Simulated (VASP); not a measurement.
# A VASP study of PbS (Galena) (r2SCAN + rVV10): structure first, properties next, part 3 of 6

How well does r2SCAN + rVV10 reproduce what experiment finds for PbS (Galena)? The cell is relaxed first, and properties follow on it. The start is a cell from a database of measured crystal structures.

VASP 6.6.1; r2SCAN with rVV10; plane waves and PAW (Pb_d, S).

So far, gap on the k-mesh (eV): step 2 (full relaxation (r2SCAN + rVV10)) 1.12.

The database entry behind the starting cell differs from later determinations by our own check (about 0.1 % short), so it need not match the best structure at ambient conditions.

## (4) Bands along the symmetry lines (r2SCAN + rVV10)

The mesh alone shows little of the dispersion and can miss band extrema, so KPOINTS_OPT adds a path through the symmetry points after the self-consistent cycle.

File INCAR:

```
SYSTEM = PbS
PREC = Accurate
ENCUT = 400
EDIFF = 1E-06
NELM = 100
ISMEAR = 0
SIGMA = 0.05
LREAL = .FALSE.
ALGO = Normal
METAGGA = R2SCAN
LUSE_VDW = .TRUE.
IVDW_NL = 2
BPARAM = 11.95
CPARAM = 0.0093
LASPH = .TRUE.
NBANDS = 22
LORBIT = 11
LWAVE = .FALSE.
LCHARG = .FALSE.
KPAR = 2
```

File POSCAR:

```
PbS
1.0
    0.0000000000      2.9719369847      2.9719369847
    2.9719369847      0.0000000000      2.9719369847
    2.9719369847      2.9719369847      0.0000000000
Pb S
1 1
Direct
    0.0000000000      0.0000000000      0.0000000000
    0.5000000000      0.5000000000      0.5000000000
```

File KPOINTS:

```
Automatic mesh
0
Gamma
7 7 7
0 0 0
```

File KPOINTS_OPT:

```
Line mode
16
Line-mode
Reciprocal
  0.00000000   0.00000000   0.00000000 GAMMA
  0.50000000   0.00000000   0.50000000 X

  0.50000000   0.00000000   0.50000000 X
  0.50000000   0.25000000   0.75000000 W

  0.50000000   0.25000000   0.75000000 W
  0.37500000   0.37500000   0.75000000 K

  0.37500000   0.37500000   0.75000000 K
  0.00000000   0.00000000   0.00000000 GAMMA

  0.00000000   0.00000000   0.00000000 GAMMA
  0.50000000   0.50000000   0.50000000 L

  0.50000000   0.50000000   0.50000000 L
  0.62500000   0.25000000   0.62500000 U

  0.62500000   0.25000000   0.62500000 U
  0.50000000   0.25000000   0.75000000 W

  0.50000000   0.25000000   0.75000000 W
  0.50000000   0.50000000   0.50000000 L

  0.50000000   0.50000000   0.50000000 L
  0.37500000   0.37500000   0.75000000 K

  0.62500000   0.25000000   0.62500000 U
  0.50000000   0.00000000   0.50000000 X
```

The projector-augmented-wave data sets are Pb_d and S (PBE family, release 64).

The run is started by

```bash
> mpirun -np 2 vasp_std
```

The program printed:

```text
[banner, memory and clock lines left out]
running    2 mpi-ranks, on    1 nodes
 distrk:  each k-point on    1 cores,    2 groups
 distr:  one band on    1 cores,    1 groups

 POSCAR found type information on POSCAR PbS
 POSCAR found :  2 types and       2 ions
 [... a notice as in an earlier step ...]

 [... a notice as in an earlier step ...]

 LDA part: xc-table for (None), standard interpolation
 POSCAR, INCAR and KPOINTS ok, starting setup
 FFT: planning ... GRIDC
 FFT: planning ... GRID_SOFT
 FFT: planning ... GRID
 WAVECAR not read
 entering main loop
       N       E                     dE             d eps       ncg     rms          rms(c)
Total rVV10 correction in eV:      0.4760267    21.8498791
Total rVV10 correction in eV:      0.4760267    21.8498791
DAV:   1     0.941484009166E+02    0.94148E+02   -0.80927E+03   918   0.804E+02
DAV:   2    -0.575226928154E+02   -0.15167E+03   -0.14218E+03   948   0.261E+02
DAV:   3    -0.698567933249E+02   -0.12334E+02   -0.12230E+02  1108   0.774E+01
DAV:   4    -0.701783520558E+02   -0.32156E+00   -0.32131E+00  1064   0.127E+01
DAV:   5    -0.701903183748E+02   -0.11966E-01   -0.11966E-01  1250   0.248E+00    0.464E+00
Total rVV10 correction in eV:      0.4866468    21.8498784
Total rVV10 correction in eV:      0.4866468    21.8498784
DAV:   6    -0.650986057728E+02    0.50917E+01   -0.17462E+00  1054   0.193E+01    0.349E+00
Total rVV10 correction in eV:      0.4950480    21.8498783
Total rVV10 correction in eV:      0.4950480    21.8498783
DAV:   7    -0.650931713221E+02    0.54345E-02   -0.27632E-01  1068   0.345E+00    0.241E+00
Total rVV10 correction in eV:      0.4980845    21.8498784
Total rVV10 correction in eV:      0.4980845    21.8498784
DAV:   8    -0.651038599214E+02   -0.10689E-01   -0.14789E-02  1054   0.127E+00    0.104E+00
Total rVV10 correction in eV:      0.5020252    21.8498784
Total rVV10 correction in eV:      0.5020252    21.8498784
DAV:   9    -0.651073243139E+02   -0.34644E-02   -0.64342E-03  1012   0.722E-01    0.256E-01
Total rVV10 correction in eV:      0.5014983    21.8498784
Total rVV10 correction in eV:      0.5014983    21.8498784
DAV:  10    -0.651071905945E+02    0.13372E-03   -0.46845E-04  1226   0.276E-01    0.536E-02
Total rVV10 correction in eV:      0.5019013    21.8498784
Total rVV10 correction in eV:      0.5019013    21.8498784
DAV:  11    -0.651073621780E+02   -0.17158E-03   -0.45536E-04  1094   0.171E-01    0.456E-02
Total rVV10 correction in eV:      0.5020331    21.8498784
Total rVV10 correction in eV:      0.5020331    21.8498784
DAV:  12    -0.651073224821E+02    0.39696E-04   -0.93788E-05  1150   0.114E-01    0.160E-02
Total rVV10 correction in eV:      0.5020651    21.8498784
Total rVV10 correction in eV:      0.5020651    21.8498784
DAV:  13    -0.651073225374E+02   -0.55339E-07   -0.69586E-06  1192   0.223E-02
Total rVV10 correction in eV:      0.5020802    21.8498784
Total rVV10 correction in eV:      0.5020802    21.8498784
Total rVV10 correction in eV:      0.5020745    21.8498784
Total rVV10 correction in eV:      0.5020745    21.8498784
   1 F= -.65107323E+02 E0= -.65107323E+02  d E =-.425369E-18
 Start KPOINTS_OPT (optional k-point list driver)
k-point batch [1-20\160]
       N       E                     dE             ncg
DAV:   1     0.106419671789E+04   -0.62373E+04      886
DAV:   2    -0.217395189791E+04   -0.32381E+04      952
DAV:   3    -0.242623481644E+04   -0.25228E+03     1064
DAV:   4    -0.243279974440E+04   -0.65649E+01     1090
DAV:   5    -0.243306099410E+04   -0.26125E+00     1216
DAV:   6    -0.243306868242E+04   -0.76883E-02     1180
DAV:   7    -0.243306884554E+04   -0.16312E-03     1218
DAV:   8    -0.243306884702E+04   -0.14804E-05      946
DAV:   9    -0.243306884715E+04   -0.12852E-06      742
[...]
k-point batch [141-160\160]
       N       E                     dE             ncg
DAV:   1     0.939440380036E+03   -0.11317E+05      894
DAV:   2    -0.225956687042E+04   -0.31990E+04      970
DAV:   3    -0.250323627082E+04   -0.24367E+03     1134
DAV:   4    -0.250972483439E+04   -0.64886E+01     1084
DAV:   5    -0.250998465377E+04   -0.25982E+00     1292
DAV:   6    -0.250998972671E+04   -0.50729E-02     1154
DAV:   7    -0.250998977853E+04   -0.51824E-04     1308
DAV:   8    -0.250998977916E+04   -0.62765E-06      956
```

It took 4 min on 2 MPI ranks of AMD EPYC 7R43, shared host; peak memory 0.46 GiB.

Parts of OUTCAR (step 4):

```text
The static configuration has the point symmetry O_h .

 Found     20 irreducible k-points:

   k-points           NKPTS =     20   k-points in BZ     NKDIM =     20   number of bands    NBANDS=     22

   NELECT =      20.0000    total number of electrons

 E-fermi :   5.6773

 k-point     1 :       0.0000    0.0000    0.0000
  band No.  band energies     occupation
    ...
      6      -8.5613      2.00000
      7      -0.5062      2.00000
      8       3.3007      2.00000
      9       3.3007      2.00000
     10       3.3007      2.00000
     11      11.1363      0.00000
     12      11.1364      0.00000
     13      11.1364      0.00000
     14      12.7149      0.00000
     15      12.7149      0.00000
    ...

 k-point     2 :       0.1429    0.0000    0.0000
  band No.  band energies     occupation
    ...
      6      -8.3862      2.00000
      7      -1.1336      2.00000
      8       3.3571      2.00000
      9       3.3571      2.00000
     10       3.7822      2.00000
     11       9.6239      0.00000
     12      10.1463      0.00000
     13      10.1463      0.00000
     14      12.6180      0.00000
     15      13.1955      0.00000
    ...

  Total        0.0019860      0.0019860      0.0019860     -0.0000000      0.0000000     -0.0000000
  in kB        0.0606092      0.0606092      0.0606092     -0.0000000      0.0000000     -0.0000000
  external PRESSURE =       0.0606092 kB  Pullay stress =       0.0000000 kB

 POSITION                                       TOTAL-FORCE (eV/Angst)
 -----------------------------------------------------------------------------------
      0.00000      0.00000      0.00000        -0.000000      0.000000      0.000000
      2.97194      2.97194      2.97194         0.000000     -0.000000     -0.000000
 -----------------------------------------------------------------------------------
    total drift:                                0.000000      0.000000      0.000000

  FREE ENERGIE OF THE ION-ELECTRON SYSTEM (eV)
  ---------------------------------------------------
  free  energy   TOTEN  =       -65.1073225374 eV

  energy  without entropy=      -65.1073225374  energy(sigma->0) =      -65.10732254

 total charge
# of ion       s       p       d       tot
------------------------------------------
    1        1.484   0.486   9.839  11.809
    2        1.337   2.360   0.000   3.697
--------------------------------------------------
tot          2.820   2.846   9.839  15.505

[... 7 parts as in an earlier step ...]

[... 5 further parts left out ...]
```

Spin-orbit coupling is off here; with elements this heavy it splits and shifts levels by tenths of an eV or more.

This step gave:

```yaml
scf_cycles: 13
bands: 22
fermi_energy: 5.677 eV
pressure: 0.006061 GPa
least_gap_on_mesh_and_path: 0.5997 eV
least_direct_gap_on_mesh_and_path: 0.5997 eV
valence_top_at_k: 0.5, 0.5, 0.5
conduction_bottom_at_k: 0.5, 0.5, 0.5
least_direct_gap_at_k: 0.5, 0.5, 0.5
```

Electronic bands along the path, in eV, zero at the valence-band top; v1 is the highest filled band, c1 the lowest empty one:

```csv
point,v4,v3,v2,v1,c1,c2,c3,c4
Γ,-6.11,-2.30,-2.30,-2.30,5.53,5.53,5.53,7.11
0.53 of the way,-7.45,-3.04,-3.04,-2.07,2.91,4.90,5.29,5.29
X,-7.35,-5.36,-3.58,-3.58,4.11,5.96,6.06,6.06
0.53 of the way,-7.83,-5.11,-3.95,-2.38,4.12,4.39,5.62,6.85
W,-8.13,-4.58,-4.58,-1.10,2.45,4.98,4.98,8.58
0.53 of the way,-8.15,-4.85,-3.87,-1.71,3.03,4.58,5.29,7.28
K,-8.17,-4.93,-3.07,-2.55,3.60,4.42,5.40,6.57
0.47 of the way,-8.03,-3.36,-1.84,-0.57,1.59,2.66,4.42,8.14
Γ,-6.11,-2.30,-2.30,-2.30,5.53,5.53,5.53,7.11
0.47 of the way,-7.50,-2.16,-2.16,-1.29,2.80,3.63,3.63,7.14
L,-9.08,-1.91,-1.91,0.00,0.60,2.18,2.18,9.07
0.53 of the way,-8.75,-3.62,-2.45,-1.50,2.15,3.12,4.26,8.06
U,-8.17,-4.93,-3.07,-2.55,3.60,4.42,5.40,6.57
0.47 of the way,-8.15,-4.85,-3.87,-1.71,3.03,4.58,5.29,7.28
W,-8.13,-4.58,-4.58,-1.10,2.45,4.98,4.98,8.58
0.47 of the way,-8.65,-3.68,-3.27,-1.07,1.87,3.83,4.43,8.37
L,-9.08,-1.91,-1.91,0.00,0.60,2.18,2.18,9.07
0.53 of the way,-8.75,-3.62,-2.45,-1.50,2.15,3.12,4.26,8.06
K,-8.17,-4.93,-3.07,-2.55,3.60,4.42,5.40,6.57
jump to U,-8.17,-4.93,-3.07,-2.55,3.60,4.42,5.40,6.57
0.47 of the way,-7.66,-5.23,-3.43,-3.23,4.14,5.46,5.78,5.94
X,-7.35,-5.36,-3.58,-3.58,4.11,5.96,6.06,6.06
```

Of the projections kept (Pb, S), the largest for each band there; the rest of the weight can lie on other orbitals:

```csv
point,v4,v3,v2,v1,c1,c2,c3,c4
Γ,Pb 0.67,S 0.88,S 0.88,S 0.88,Pb 0.88,Pb 0.87,Pb 0.87,Pb 1.00
X,Pb 0.93,S 0.65,S 0.76,S 0.76,Pb 1.00,S 0.66,Pb 0.63,Pb 0.63
W,Pb 0.95,S 0.69,S 0.69,S 0.79,Pb 0.90,S 0.64,S 0.64,Pb 0.82
K,Pb 0.93,S 0.67,S 0.79,S 0.60,Pb 0.50,Pb 0.71,S 0.65,Pb 0.90
Γ,Pb 0.67,S 0.88,S 0.88,S 0.88,Pb 0.88,Pb 0.87,Pb 0.87,Pb 1.00
L,Pb 0.88,S 0.94,S 0.94,S 0.60,Pb 0.72,Pb 1.00,Pb 1.00,S 0.65
```

The electronic bands as a text plot (rows in eV, shown from -8.0 to 6.6 only):

```
    6.3 | ++     +++                           +              + +
    5.7 |+  + +++++++            ++            +              +++
    5.1 |+++++     + ++++++     ++ +          + ++++        +++
    4.5 |     +++  ++  ++  ++++++   +        + +++  ++     + +
    3.9 | +      ++      +     +    ++      + ++            + +++
    3.3 |  +  +     +   +++   +      ++    + ++ +    ++   ++ +
    2.6 |   ++       +++  ++++++      +++  +++   ++   ++ ++ +
    2.0 |                  +             ++ +      ++   ++ +
    1.4 |                   ++         +   +         ++   +
    0.8 |                               +++            +++
    0.2 |                                **             *
   -0.4 |                    *          *  *           * *
   -1.0 |   *        **    ** **      **    *    ******   *
   -1.6 | **        *  *  *  ** *   **   *   *  *       *  *
   -2.2 |**  *          ** **  ********** *** **      ** *****
   -2.8 |  ****    *     **   **             ***     **   * ***
   -3.4 |     *****     *    *              *        *     *  ***
   -4.0 |      *   **  *   **                *  ** **
   -4.7 |       *    ******                   ******        **
   -5.3 |        ****                                         ***
   -5.9 |*                       **
   -6.5 | **                    *  **
   -7.1 |   *    *             *     *                          *
   -7.7 |    **** ***         *       *                       **
         Γ       X    W  K        Γ      L     U  W     L   K|U X
```

The path lowers the gap by 0.52 eV against the mesh alone, so a band edge lies off the mesh.

## (5) Total and projected DOS (r2SCAN + rVV10)

A density of states needs more k-points than a total energy; ISMEAR = -5 takes tetrahedra, and LORBIT projects the states on the PAW spheres. The mesh is finer than in the run before.

Changes to INCAR since step 4:

```diff
@@ -5,3 +5,3 @@
 NELM = 100
-ISMEAR = 0
+ISMEAR = -5
 SIGMA = 0.05
@@ -20 +20,2 @@
 KPAR = 2
+NEDOS = 2001
```

POSCAR is that of step 4.

File KPOINTS:

```
Automatic mesh
0
Gamma
10 10 10
0 0 0
```

The run is started by

```bash
> mpirun -np 2 vasp_std
```

The program printed:

```text
[... set-up lines as in an earlier step ...]
 entering main loop
       N       E                     dE             d eps       ncg     rms          rms(c)
Total rVV10 correction in eV:      0.4760267    21.8498791
Total rVV10 correction in eV:      0.4760267    21.8498791
DAV:   1     0.102533409881E+03    0.10253E+03   -0.80161E+03  2124   0.802E+02
DAV:   2    -0.578382487391E+02   -0.16037E+03   -0.15169E+03  2230   0.263E+02
DAV:   3    -0.698750598139E+02   -0.12037E+02   -0.11943E+02  2548   0.761E+01
DAV:   4    -0.701769471090E+02   -0.30189E+00   -0.30165E+00  2534   0.125E+01
DAV:   5    -0.701887715907E+02   -0.11824E-01   -0.11824E-01  2914   0.244E+00    0.462E+00
Total rVV10 correction in eV:      0.4867056    21.8498784
Total rVV10 correction in eV:      0.4867056    21.8498784
DAV:   6    -0.650971126851E+02    0.50917E+01   -0.17420E+00  2484   0.193E+01    0.347E+00
Total rVV10 correction in eV:      0.4951352    21.8498783
Total rVV10 correction in eV:      0.4951352    21.8498783
DAV:   7    -0.650917549004E+02    0.53578E-02   -0.27688E-01  2514   0.345E+00    0.241E+00
Total rVV10 correction in eV:      0.4982076    21.8498784
Total rVV10 correction in eV:      0.4982076    21.8498784
DAV:   8    -0.651024696795E+02   -0.10715E-01   -0.14743E-02  2464   0.127E+00    0.104E+00
Total rVV10 correction in eV:      0.5021845    21.8498784
Total rVV10 correction in eV:      0.5021845    21.8498784
DAV:   9    -0.651059584429E+02   -0.34888E-02   -0.64587E-03  2368   0.725E-01    0.257E-01
Total rVV10 correction in eV:      0.5016722    21.8498784
Total rVV10 correction in eV:      0.5016722    21.8498784
DAV:  10    -0.651058240383E+02    0.13440E-03   -0.43799E-04  2880   0.264E-01    0.557E-02
Total rVV10 correction in eV:      0.5020428    21.8498784
Total rVV10 correction in eV:      0.5020428    21.8498784
DAV:  11    -0.651059935090E+02   -0.16947E-03   -0.48940E-04  2652   0.186E-01    0.477E-02
Total rVV10 correction in eV:      0.5021750    21.8498784
Total rVV10 correction in eV:      0.5021750    21.8498784
DAV:  12    -0.651059513155E+02    0.42193E-04   -0.97781E-05  2768   0.116E-01    0.172E-02
Total rVV10 correction in eV:      0.5022053    21.8498784
Total rVV10 correction in eV:      0.5022053    21.8498784
DAV:  13    -0.651059512066E+02    0.10898E-06   -0.71060E-06  2944   0.227E-02
Total rVV10 correction in eV:      0.5022261    21.8498784
Total rVV10 correction in eV:      0.5022261    21.8498784
Total rVV10 correction in eV:      0.5022173    21.8498784
Total rVV10 correction in eV:      0.5022173    21.8498784
   1 F= -.65105951E+02 E0= -.65105951E+02  d E =0.000000E+00
```

The job ended after 2 min (2 MPI ranks; peak memory 0.49 GiB; 3.9 min of CPU time).

From OUTCAR (step 5):

```text
   k-points           NKPTS =     47   k-points in BZ     NKDIM =     47   number of bands    NBANDS=     22

   NELECT =      20.0000    total number of electrons

 E-fermi :   5.6115

 k-point     1 :       0.0000    0.0000    0.0000
  band No.  band energies     occupation
    ...
      6      -8.5597      2.00000
      7      -0.5052      2.00000
      8       3.3024      2.00000
      9       3.3024      2.00000
     10       3.3024      2.00000
     11      11.1370      0.00000
     12      11.1370      0.00000
     13      11.1370      0.00000
     14      12.7154      0.00000
     15      12.7154      0.00000
    ...

  Total        0.0147370      0.0147370      0.0147370      0.0000000      0.0000000     -0.0000000
  in kB        0.4497499      0.4497499      0.4497499      0.0000000      0.0000000     -0.0000000
  external PRESSURE =       0.4497499 kB  Pullay stress =       0.0000000 kB

 POSITION                                       TOTAL-FORCE (eV/Angst)
 -----------------------------------------------------------------------------------
      0.00000      0.00000      0.00000        -0.000000      0.000000     -0.000000
      2.97194      2.97194      2.97194         0.000000      0.000000      0.000000
 -----------------------------------------------------------------------------------
    total drift:                                0.000000      0.000000      0.000000

  FREE ENERGIE OF THE ION-ELECTRON SYSTEM (eV)
  ---------------------------------------------------
  free  energy   TOTEN  =       -65.1059512066 eV

  energy  without entropy=      -65.1059512066  energy(sigma->0) =      -65.10595121

[... 6 parts as in an earlier step ...]

[... 10 further parts left out ...]
```

Numbers from this step:

```
irreducible k-points           : 47
free energy (TOTEN)            : -65.1060 eV
Fermi energy                   : 5.612 eV
pressure                       : 0.04497 GPa
valence top at k               : 0.5, 0, 0
conduction bottom at k         : 0.5, 0, 0
least direct gap at k          : 0.5, 0, 0
gap on the k-mesh              : 0.5993 eV
least direct gap on the k-mesh : 0.5993 eV
```

The density of states has structure finer than the step of the table below, so its rows give means over 1 eV, whole bins alone (the curve runs from -12.0 to 8.50 eV). Peaks (eV: height): total -8.4: 2.03, -2.3: 2.30, -1.2: 1.74, 4.4: 3.27; S p -2.3: 0.997, -1.3: 0.709, 4.4: 0.595; Pb p -3.5: 0.196, 4.4: 0.828; Pb s -8.4: 1.16, -1.0: 0.235; S s -7.7: 0.0968, -1.0: 0.0143, 1.9: 0.0661.

States under -12.0 eV and over 8.5 eV are left out. The density of states by energy, zero at the valence-band top; means over each step; values in states/eV/cell:

```csv
energy (eV),total,S p,Pb p,Pb s,S s
-10,0,0,0,0,0
-9,0.458,0.0292,9.8e-4,0.254,0.00975
-8,1.35,0.0680,0.00403,0.768,0.0791
-7,0.176,0.00756,5.8e-4,0.0899,0.0319
-6,0.0103,1.9e-4,1.3e-5,0.00545,0.00248
-5,0.309,0.0840,0.0398,0.00403,4.2e-4
-4,1.10,0.349,0.125,0.0133,0.00371
-3,1.89,0.714,0.164,0.0295,0.00689
-2,1.51,0.637,0.0800,0.0707,0.00709
-1,1.14,0.451,0.0468,0.169,0.00947
0,0.0295,0.0106,0.00128,0.00627,2.6e-4
1,0.160,0.0104,0.0438,0.00168,0.0127
2,0.986,0.0713,0.320,0.00797,0.0559
3,1.38,0.134,0.497,0.0128,0.0259
4,1.92,0.303,0.541,0.0154,0.00865
5,1.43,0.329,0.365,0.00554,0.00324
6,0.514,0.0692,0.133,0.00218,0.00139
7,0.775,0.0243,0.125,0.00473,0.00447
8,0.965,0.0219,0.108,0.00619,0.00492
```

The gap on this mesh is 0.60 eV. In the top eV of the valence band the largest shares in the PAW spheres are S p 38 % and Pb s 18 %; in the lowest eV of the conduction band, Pb p 28 %, S s 8 % and S p 7 %. The rest lies in smaller channels or between the spheres.

(Continued in part 4 of 6.)

[Lines on the potential files, build, host, timing and source positions are cut from VASP's logs without a mark.]

[Logs are printed without paths, hosts, clocks, repeated set-up lines and the standing remarks that a program may print on its own settings, such as how far it seeks lower states.]

[Hosts, paths, dates, database ids (printed as entryN), source tags and the programs' standing remarks are cut or masked in the printed files.]

[A measured line is paired with the nearest computed mode of its activity, which favours agreement.]

[In band tables of VASP the shares of atoms and orbitals are scaled to a sum of 1 inside the atoms' spheres.]
